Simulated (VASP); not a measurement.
# TaAgO3 (P4/mmm) in VASP: a series of runs

Runs on TaAgO3. Level: PBEsol. Tasks: single point.

Everything below comes from runs of VASP 6.6.1. Logs are shortened: lines on timing, memory, paths and dates and some standing lists are left out, and cuts for length are marked.

### 1 The cell of the first run

The structure is tetragonal, space group P4/mmm (No. 123). The conventional cell has a = 3.563 Å, b = 3.563 Å, c = 5.038 Å, α = 90.00°, β = 90.00°, γ = 90.00°. Within 2.4 Å of Ta (site symmetry 4/mmm) lie 4 O at 1.78 Å. Within 3.3 Å of Ag (site symmetry 4/mmm) lie 12 O at 2.52 to 3.09 Å. Within 3.3 Å of O (site symmetry 4/mmm) lie 2 Ta at 2.52 Å and 4 Ag at 2.52 Å and 8 O at 3.09 Å. O (site symmetry mmm) has 2 Ta at 1.78 Å within 2.4 Å.

### 2 Single point, PBEsol

INCAR

```
SYSTEM = TaAgO3
PREC     = Accurate       ! precision mode
ENCUT    = 520            ! plane-wave cutoff, eV
EDIFF    = 1E-6           ! SCF threshold, eV
ISMEAR   = 0              ! smearing method
SIGMA    = 0.05           ! smearing width, eV
LREAL    = .False.        ! projectors in reciprocal space
LASPH    = .True.         ! aspherical terms in the spheres
NELM     = 60             ! most SCF steps
ALGO     = Normal         ! electronic algorithm
ISIF     = 2              ! what is computed and relaxed
LWAVE    = .False.        ! write WAVECAR
LCHARG   = .False.        ! write CHGCAR
GGA      = PS             ! functional
NBANDS   = 28             ! bands
```

KPOINTS

```
Automatic mesh
0
Gamma
  8 8 8
  0 0 0
```

POSCAR

```
TaAgO3
1.0
    3.5632129773      0.0000000000      0.0000000000
    0.0000000000      3.5632129773      0.0000000000
    0.0000000000      0.0000000000      5.0383831499
Ta Ag O
1 1 3
Direct
    0.0000000000      0.0000000000      0.0000000000
    0.5000000000      0.5000000000      0.5000000000
    0.0000000000      0.0000000000      0.5000000000
    0.0000000000      0.5000000000      0.0000000000
    0.5000000000      0.0000000000      0.0000000000
```

Potentials or basis: VASP PAW PBE potentials, release 64 (Ta_pv, Ag, O).

Run with:

```console
$ cat potpaw_PBE.64/Ta_pv/POTCAR potpaw_PBE.64/Ag/POTCAR potpaw_PBE.64/O/POTCAR > POTCAR
$ mpirun -np 1 vasp_std > vasp.out
```

OUTCAR:

```text
SYSTEM = TaAgO3
   PREC = Accurate
   ENCUT = 520
   EDIFF = 1E-6
   ISMEAR = 0
   LREAL = .False.
   LASPH = .True.
   NELM = 60
   ISIF = 2
   GGA = PS

 ion  position               nearest neighbor table
   1  0.000  0.000  0.000-   4 1.78   5 1.78   4 1.78   5 1.78   3 2.52   3 2.52   2 3.56   2 3.56
                             2 3.56   2 3.56   2 3.56   2 3.56   2 3.56   2 3.56
   2  0.500  0.500  0.500-   3 2.52   3 2.52   3 2.52   3 2.52   1 3.56   1 3.56   1 3.56   1 3.56
                             1 3.56   1 3.56   1 3.56   1 3.56
   3  0.000  0.000  0.500-   1 2.52   1 2.52   2 2.52   2 2.52   2 2.52   2 2.52
   4  0.000  0.500  0.000-   1 1.78   1 1.78
   5  0.500  0.000  0.000-   1 1.78   1 1.78

  LATTYP: Found a simple tetragonal cell.
 ALAT       =     3.5632129773
 C/A-ratio  =     1.4140000000

  Lattice vectors:

 A1 = (   3.5632129773,   0.0000000000,   0.0000000000)
 A2 = (   0.0000000000,   3.5632129773,   0.0000000000)
 A3 = (   0.0000000000,   0.0000000000,   5.0383831499)

Analysis of symmetry for initial positions (statically):
=====================================================================
 Subroutine PRICEL returns:
 Original cell was already a primitive cell.

 Routine SETGRP: Setting up the symmetry group for a
 simple tetragonal supercell.

 Subroutine GETGRP returns: Found 16 space group operations
 (whereof 16 operations were pure point group operations)
 out of a pool of 16 trial point group operations.

The static configuration has the point symmetry D_4h.

Analysis of symmetry for dynamics (positions and initial velocities):
=====================================================================
 Subroutine PRICEL returns:
 Original cell was already a primitive cell.

 Routine SETGRP: Setting up the symmetry group for a
 simple tetragonal supercell.

 Subroutine GETGRP returns: Found 16 space group operations
 (whereof 16 operations were pure point group operations)
 out of a pool of 16 trial point group operations.

The dynamic configuration has the point symmetry D_4h.

 Subroutine INISYM returns: Found 16 space group operations
 (whereof 16 operations are pure point group operations),
 and found     1 'primitive' translations

----------------------------------------------------------------------------------------
[... 92 lines left out ...]
   ICHARG =      2    charge: 1-file 2-atom 10-const
   ISPIN  =      1    spin polarized calculation?
   LNONCOLLINEAR =      F non collinear calculations
   LSORBIT =      F    spin-orbit coupling
   LASPH  =      T    aspherical Exc in radial PAW
   ENCUT  =  520.0 eV  38.22 Ry    6.18 a.u.   6.63  6.63  9.37*2*pi/ulx,y,z
   NELM   =     60;   NELMIN=  2; NELMDL= -5     # of ELM steps
   EDIFF  = 0.1E-05   stopping-criterion for ELM
   LREAL  =      F    real-space projection
   EDIFFG = 0.1E-04   stopping-criterion for IOM
   NSW    =      0    number of steps for IOM
   IBRION =     -1    ionic relax: 0-MD 1-quasi-New 2-CG
   NFREE  =      0    steps in history (QN), initial steepest desc. (CG)
   ISIF   =      2    stress and relaxation
   ISYM   =      2    0-nonsym 1-usesym 2-fastsym
   POTIM  = 0.5000    time-step for ionic-motion
   TEBEG  =    0.0;   TEEND  =   0.0 temperature during run
   PSTRESS=    0.0 pullay stress
   NELECT =      40.0000    total number of electrons
   NUPDOWN=      -1.0000    fix difference up-down
   EMIN   =  10.00;   EMAX   =-10.00  energy-range for DOS
   EFERMI =   0.00;   METHOD = LEGACY
   ISMEAR =     0;   SIGMA  =   0.05  broadening in eV -4-tet -1-fermi 0-gaus
   EFERMI_NEDOS =   21; number of points for ismear=-14 and -15
   IALGO  =     38    algorithm
   IMIX   =      4    mixing-type and parameters
     AMIX     =   0.40;   BMIX     =  1.00
     AMIX_MAG =   1.60;   BMIX_MAG =  1.00
  volume/ion in A,a.u.               =      12.79        86.34
  Fermi-wavevector in a.u.,A,eV,Ry     =   1.399920  2.645465 26.664374  1.959776
  Thomas-Fermi vector in A             =   2.522932
   LORBIT       =      0    0 simple, 1 ext, 2 COOP (PROOUT), +10 PAW based schemes
   GGA     = PS    functional components
   LHFCALC =     F    Hartree Fock is set to
   AEXX    =    0.0000 exact exchange contribution
   IVDW    =     0    specifies the selected vdW correction
   LEPSILON=     F    determine dielectric tensor
   LRPA    =     F    only Hartree local field effects (RPA)
 non-spin polarized calculation
 Gauss-broadening in eV      SIGMA  =   0.05
  energy-cutoff  :      520.00
  volume of cell :       63.97
 maximum number of plane-waves:      1752
 NGX is ok and might be reduce to    28
   NGX = 13   NGY = 13   NGZ = 19

 number of electron      40.0000014 magnetization

 Free energy of the ion-electron system (eV)
  ---------------------------------------------------
  ext. energy  EPLUGINS =         0.00000000
  ---------------------------------------------------
  free energy    TOTEN  =       -37.36941334 eV

  energy without entropy =      -37.36918640  energy(sigma->0) =      -37.36929987

 E-fermi :   4.6245     XC(G=0): -11.4828

 val. band max:        4.6005936672   @ k =   0.5000   0.0000   0.2500
 cond. band min:       4.6990503781   @ k =   0.5000   0.0000   0.1250
 fundamental gap:      0.0984567109
 Fermi energy:         4.6245076504

 k-point     1 :       0.0000    0.0000    0.0000
  band No.  band energies     occupation
      1     -31.3417      2.00000
      2     -31.3417      2.00000
      3     -31.0082      2.00000
      4     -16.1178      2.00000
      5     -15.5889      2.00000
      6     -12.5622      2.00000
[... 733 lines left out ...]
     27      11.9565      0.00000
     28      15.2943      0.00000

 [... further k-points ...]
[... 5 lines left out ...]
  --------------------------------------------------------------------------------------
  -------------------------------------------------------------------------------------
  Total       24.2930358     24.2930358    -10.1444260      0.0000000      0.0000000      0.0000000
  in kB      608.4398061    608.4398061   -254.0758032      0.0000000      0.0000000      0.0000000
  external PRESSURE =     320.9346030 kB  Pullay stress =       0.0000000 kB

 VOLUME and BASIS-vectors are now :
 -----------------------------------------------------------------------------
  energy-cutoff  :      520.00
  volume of cell :       63.97
      direct lattice vectors                 reciprocal lattice vectors
     3.563212977  0.000000000  0.000000000     0.280645588  0.000000000  0.000000000
     0.000000000  3.563212977  0.000000000     0.000000000  0.280645588  0.000000000
     0.000000000  0.000000000  5.038383150     0.000000000  0.000000000  0.198476370

 POSITION                                       TOTAL-FORCE (eV/Angst)
 -----------------------------------------------------------------------------------
      0.00000      0.00000      0.00000         0.000000      0.000000      0.000000
      1.78161      1.78161      2.51919         0.000000      0.000000      0.000000
      0.00000      0.00000      2.51919         0.000000      0.000000      0.000000
      0.00000      1.78161      0.00000         0.000000      0.000000      0.000000
      1.78161      0.00000      0.00000         0.000000      0.000000      0.000000
 -----------------------------------------------------------------------------------
    total drift:                                0.000000      0.000000     -0.000000

  FREE ENERGIE OF THE ION-ELECTRON SYSTEM (eV)
  ---------------------------------------------------
  free  energy   TOTEN  =       -37.3694133362 eV

  energy  without entropy=      -37.3691864047  energy(sigma->0) =      -37.36929987
```

stdout:

```text
POSCAR found type information on POSCAR TaAgO
 POSCAR found :  3 types and       5 ions
 scaLAPACK will be used
 -----------------------------------------------------------------------------
|                                                                             |
|                                                                             |
|     You enforced a specific xc type in the INCAR file but a different       |
|     I HOPE YOU KNOW WHAT YOU ARE DOING!                                     |
|                                                                             |
 -----------------------------------------------------------------------------

 LDA part: xc-table for (Slater+PW92), standard interpolation
 POSCAR, INCAR and KPOINTS ok, starting setup
 FFT: planning ... GRIDC
 FFT: planning ... GRID_SOFT
 FFT: planning ... GRID
 WAVECAR not read
 entering main loop
```

Wall time 46 s (1 thread of Intel Xeon 6975P-C (Granite Rapids), shared host); peak memory 0.27 GiB.

What came out:

| Property | Result |
| --- | --- |
| Free energy | -37.3694 eV |
| Pressure | 32.1 GPa |
| Band gap on the k mesh | zero (bands 20 and 21 overlap by 0.84 eV) |

Stress tensor (GPa, compression positive):
```
 60.84   0.00   0.00
  0.00  60.84   0.00
  0.00   0.00 -25.41
```

Levels at points of the mesh, in eV from the Fermi level:
```csv
k point,band 18,band 19,band 20,band 21,band 22,band 23
"(0.00, 0.00, 0.00)",-2.42,-2.11,-2.11,-0.70,0.66,0.66
"(0.50, 0.00, 0.00)",-1.82,-1.58,0.14,0.61,1.09,4.55
"(0.50, 0.50, 0.00)",-2.24,-2.16,-1.75,1.93,3.71,5.16
"(0.00, 0.00, 0.50)",-2.40,-2.33,-2.33,0.67,1.08,1.08
"(0.50, 0.00, 0.50)",-2.19,-1.57,-0.11,1.29,4.46,4.72
"(0.50, 0.50, 0.50)",-2.24,-2.09,-1.82,2.74,4.92,5.34
```

Caveat: the stress differs along the axes, from -25 to 61 GPa; the PAW data sets were made with another functional, which shifts forces and pressure a little; spin-orbit coupling is left out, which moves the levels of the heavy elements.

(Part 1 of 2 ends here.)

The gap in the log of VASP goes by the Fermi energy; the results here count the filled bands.